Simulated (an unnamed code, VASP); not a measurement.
# BAs: VASP beside the unnamed code, part 2 of 2

One calculation is typed for both programs; each brings its own data sets. How far apart do they land? The cell is taken from a series of runs on this material, whose earlier steps may have relaxed, scaled, displaced or heated it; both programs get it as it stands.

VASP 6.6.1 and the unnamed code.

So far: The starting structure; VASP: zone-centre phonons, PBE.

## Step 3: unnamed code: zone-centre phonons, PBE

Level of this step: the unnamed code beside VASP: Kohn-Sham DFT, plane waves, PBE (unnamed code).

The unnamed code runs on its PAW soft_1 files.

The same cell, functional and mesh now go to the unnamed code, which takes its cutoff from its data sets.

The input, input.yaml:

```yaml
crystal:
  lattice:
    - [-0.0122398843, 2.3928572556, 2.4102420942]
    - [2.3928572556, -0.0122398843, 2.4102420942]
    - [2.3806173713, 2.3806173713, 0.0]
  atoms:
    - { symbol: B, position: [0.0004435234, 0.0004435234, -0.0004435234] }
    - { symbol: As, position: [0.7495564766, 0.7495564766, 0.7504435234] }
kpoints:
  mp_grid: { grid: [12, 12, 12] }
hamiltonian:
  xc: pbe
  pseudopotentials: { kind: paw, paw: { folder: soft_1 } }
scf:
  occupations: { method: fixed }
output:
  eigenvalues: true
phonons:
  method: dfpt
```

On the command line:

```console
> dft run input.yaml --threads 4 --pin off --max-ram 10240MiB --backend cpu --events-out ev --progress --plain --runs-dir out
```

Numbers of over 12 decimals in the logs are rounded to 6 here.

Log:

```text
zone centre: on kpoints.mp_grid the ground state, and the responses unless they are solved on pairs of k-points, stand on 476 of the mesh's 1728 k-points, reduced under 2 symmetry operations, with k and −k counted as one. Each operation leaves every solved displacement unchanged or reverses it
Engine: dft, aarch64-unknown-linux-gnu
Pseudopotentials: kind: paw
Pseudopotential: B, paw, valence charge 3, recommended cutoff 420 eV (normal), soft_1/B.paw
Pseudopotential: As, paw, valence charge 15, recommended cutoff 420 eV (normal), soft_1/As.paw
Functional definition: PBE
  parameter kappa = 0.804
  parameter beta = 0.066725
  exchange = pbe_x(kappa = kappa, mu = beta*pi^2/3)
  correlation = pbe_c(beta = beta)
Crystal: 2 atoms, lattice volume = 27.600 Å³
Basis set: ecut = 420 eV, 533 PW (Γ), exchange–correlation on 48×48×48 points (8 copies of the dense FFT grid, shifted against one another)
Bands: 13, of which v1, the nominal top of the filled ones, is band 9 counted from 1 (8 counted from 0)
Symmetry: 4 space group operations
k-points: 476 of 1728 (irreducible under 2 space group operations, time reversal used)
Non-local potential: B, projectors of the file, l = 0: 2, l = 1: 2, l = 2: 1
Non-local potential: As, projectors of the file, l = 0: 2, l = 1: 2, l = 2: 3, l = 3: 1
PAW form: soft (Blöchl's): semilocal exchange-correlation on the pseudo side does not see the compensation charge
PAW one-centre angular grid: B, 110 points (default); XC on 64 Gauss nodes
PAW one-centre angular grid: As, 590 points (default); XC on 64 Gauss nodes
Initial density: superposition of atomic densities (chi_scale 0.1, normalization cell, long waves kept (reshape's long-wave potential 0.00 eV rms))
Initial wavefunctions: pseudopotential atomic-orbital guess
Functional: x = pbe(κ = 0.804, μ = 0.219515), c = pbe(β = 0.066725)
SCF iter   1: F=—  HF=-5012.723866 eV  |F-HF|=—  |Δ(HF+E_count)|=         —  Δρ=7.64e-2  dr2=2.10e0  ethr=3.10e-3  ⟨swp⟩=4.3  Hψ=31509  notcnv=0  defer=591
preconditioner: auto → none  [insulator: Δε(μ)=1.664 eV  Ē_g=12.336 eV  n_scr=8 (ndim 8)  ℏωp=20.0 eV  f_vac=0.000  ε∞_Penn≈3.6]
SCF iter   2: F=—  HF=-5012.140842 eV  |F-HF|=—  |Δ(HF+E_count)|=   5.83e-1  Δρ=2.55e-2  dr2=1.57e-1  ethr=3.10e-3  ⟨swp⟩=2.5  Hψ=13523  notcnv=0  defer=760
SCF iter   3: F=—  HF=-5012.110081 eV  |F-HF|=—  |Δ(HF+E_count)|=   3.08e-2  Δρ=1.11e-2  dr2=2.31e-2  ethr=8.74e-4  ⟨swp⟩=2.5  Hψ=9829  notcnv=0  defer=903
SCF iter   4: F=—  HF=-5012.109881 eV  |F-HF|=—  |Δ(HF+E_count)|=   1.99e-4  Δρ=4.41e-3  dr2=4.19e-3  ethr=1.28e-4  ⟨swp⟩=2.9  Hψ=10226  notcnv=0  defer=935
SCF iter   5: F=—  HF=-5012.109164 eV  |F-HF|=—  |Δ(HF+E_count)|=   7.17e-4  Δρ=9.53e-4  dr2=1.81e-4  ethr=2.33e-5  ⟨swp⟩=3.0  Hψ=11417  notcnv=0  defer=950
SCF iter   6: F=—  HF=-5012.109183 eV  |F-HF|=—  |Δ(HF+E_count)|=   1.87e-5  Δρ=1.16e-4  dr2=2.45e-6  ethr=1.00e-6  ⟨swp⟩=3.0  Hψ=11354  notcnv=0  defer=928
SCF iter   7: F=—  HF=-5012.109185 eV  |F-HF|=—  |Δ(HF+E_count)|=   2.08e-6  Δρ=7.64e-6  dr2=1.16e-8  ethr=1.36e-8  ⟨swp⟩=2.0  Hψ=8092  notcnv=0  defer=1
SCF iter   8: F=—  HF=-5012.109185 eV  |F-HF|=—  |Δ(HF+E_count)|=   3.49e-8  Δρ=8.08e-7  dr2=1.85e-10  ethr=6.45e-11  ⟨swp⟩=2.1  Hψ=8501  notcnv=0
SCF iter   9: F=-5012.109185 eV  HF=-5012.109185 eV  |F-HF|=5.46e-12  |Δ(HF+E_count)|=  1.82e-11  Δρ=2.03e-7  dr2=1.17e-11  ethr=1.00e-12  ⟨swp⟩=6.6  Hψ=32318  notcnv=0
SCF 1 converged in 9 iterations: F = -5012.109185 eV  dr2 = 1.17e-11
  greatest PAW one-centre occupation: 0.999 electrons in one spin orbital (limit 2), on the As atom at site 1 (counted from 0), in its partial waves of l = 2
DFPT response loops at Γ: preconditioner auto → none (the input reference at scf.mixing.eps_inf says where Resta's filter doesn't serve); β = 0.50; Broyden in place of MSR1
SCF converged after 9 iterations
Free energy (F): -5012.109185 eV
Harris-Foulkes:  -5012.109185 eV  (|F-HF|=5.46e-12)
Internal energy: -5012.109185 eV  (E = F + TS)
E sigma→0 (E₀):  -5012.109185 eV
Fermi energy:    10.568779 eV
--- Per-component energies (eV) ---
  E_band       = -220.993281
  E_kinetic    = 146.352059
  E_local      = -1965.827345  (includes V_loc(G=0)·N_el)
  E_nonlocal   = -384.209346
  E_hartree    = 1105.653551
  E_xc         = -103.166673
  E_vxc        = -112.395958  (∫ρ·V_xc dr)
  E_paw        = -2092.424457  (= ΣΔE_a)
  E_vpaw       = -116.219766  (= ΣTr[D̂ρ^β])
  E_aug_tail   = -0.000003  (compensation charges beyond the density's cutoff)
  E_ewald      = -1718.486971
  E_smearing   = -0.000000  (= −TS)
  E_closure    = 0.000000  (closes the sum)
  Σ components = -5012.109185   (vs F -5012.109185, Δ=0.00e0)
--- Band table (eV; the first three rows and the last of 476) ---
  k-point 0: bands = [... 5 lower, -4.7819, 10.4560, 10.4876, 10.5688, 13.6752, 13.7862, 13.8314, 15.0261]
  k-point 1: bands = [... 5 lower, -4.6682, 9.5094, 10.2708, 10.2744, 13.8735, 13.9664, 14.0945, 15.7090]
  k-point 2: bands = [... 5 lower, -4.3307, 7.6127, 9.8033, 9.8150, 13.6981, 14.5766, 14.6802, 17.0706]
  k-point 475: bands = [... 5 lower, -0.7081, 2.0182, 6.4500, 6.6052, 11.9125, 12.1280, 21.7409, 21.7919]
--- Phonons (Γ-DFPT): 4 representative perturbations + reference, on 476 of 1728 k-points (Σ response iterations 12) ---
  k mesh reduced under 2 symmetry operations, with k and −k counted as one. Each operation leaves every solved displacement unchanged or reverses it
  ASR residual: 6.086e-5 → 0.000e0 eV/Å²; symmetrization residual: 6.963e-7 eV/Å²
  ASR residual per site (eV/Å²): 2.87e-5 6.09e-5
  Γ frequencies (cm⁻¹): 0.00 0.00 0.00 677.58 681.96 687.23
  non-analytic LO–TO correction: not included (Born effective charges unavailable; polar crystals: no LO–TO splitting at Γ)
```

Run time: 15 s. Hardware: 4 threads of Arm Neoverse V2, shared host; peak memory 0.76 GiB.

Reading the cycles: dr2 is the Hartree energy of the density residual (eV), the measure of convergence; HF is the Harris–Foulkes estimate of the energy, which meets the free energy F at convergence.

## Step 4: Side by side

Known differences besides the potentials themselves: fixed occupations in the unnamed code, narrow Gaussian smearing in VASP; the data sets hold 18 valence electrons in the unnamed code (on its PAW soft_1 files) and 8 in VASP; the cutoff is 420 eV in the unnamed code and 500 eV in VASP. Total energies have different zeros and are not compared.

Both answers:

```tsv
quantity	unnamed code	VASP	difference
optical mode 1 (cm⁻¹)	677.6	682.3	-0.69 %
optical mode 2 (cm⁻¹)	682.0	686.8	-0.70 %
optical mode 3 (cm⁻¹)	687.2	692.0	-0.69 %
```

Modes are paired by rising frequency, not by their patterns, so a pair may set unlike modes beside each other; they are those without the splitting of longitudinal modes.

## Step 5: Outcome

```json
{
  "r.m.s. difference of the optical zone-centre modes, each program's sorted by frequency (zone-centre phonons, PBE)": "4.8 cm⁻¹",
  "difference in optical mode 2 (zone-centre phonons, PBE)": "-0.7 %"
}
```

In words: The r.m.s. difference of the optical zone-centre modes, each program's sorted by frequency is 4.8 cm⁻¹ (zone-centre phonons, PBE). The data sets hold unlike numbers of valence electrons (18 in the unnamed code and 8 in VASP), so part of the differences may come from the potentials. Among the rows given in per cent, the largest difference of the zone-centre phonons, PBE pair is in optical mode 2, -0.7 %. How closely two codes agree says nothing of how well the functional describes the real material.

[Lines on the potential files, build, host, timing and source positions are cut from VASP's logs without a mark.]

[Logs are printed without paths, hosts, clocks, repeated set-up lines and the standing remarks that a program may print on its own settings, such as how far it seeks lower states.]

[Hosts, paths, dates, database ids (printed as entryN), source tags and the programs' standing remarks are cut or masked in the printed files.]

[VASP runs that did not converge can be left out without a line of their own.]
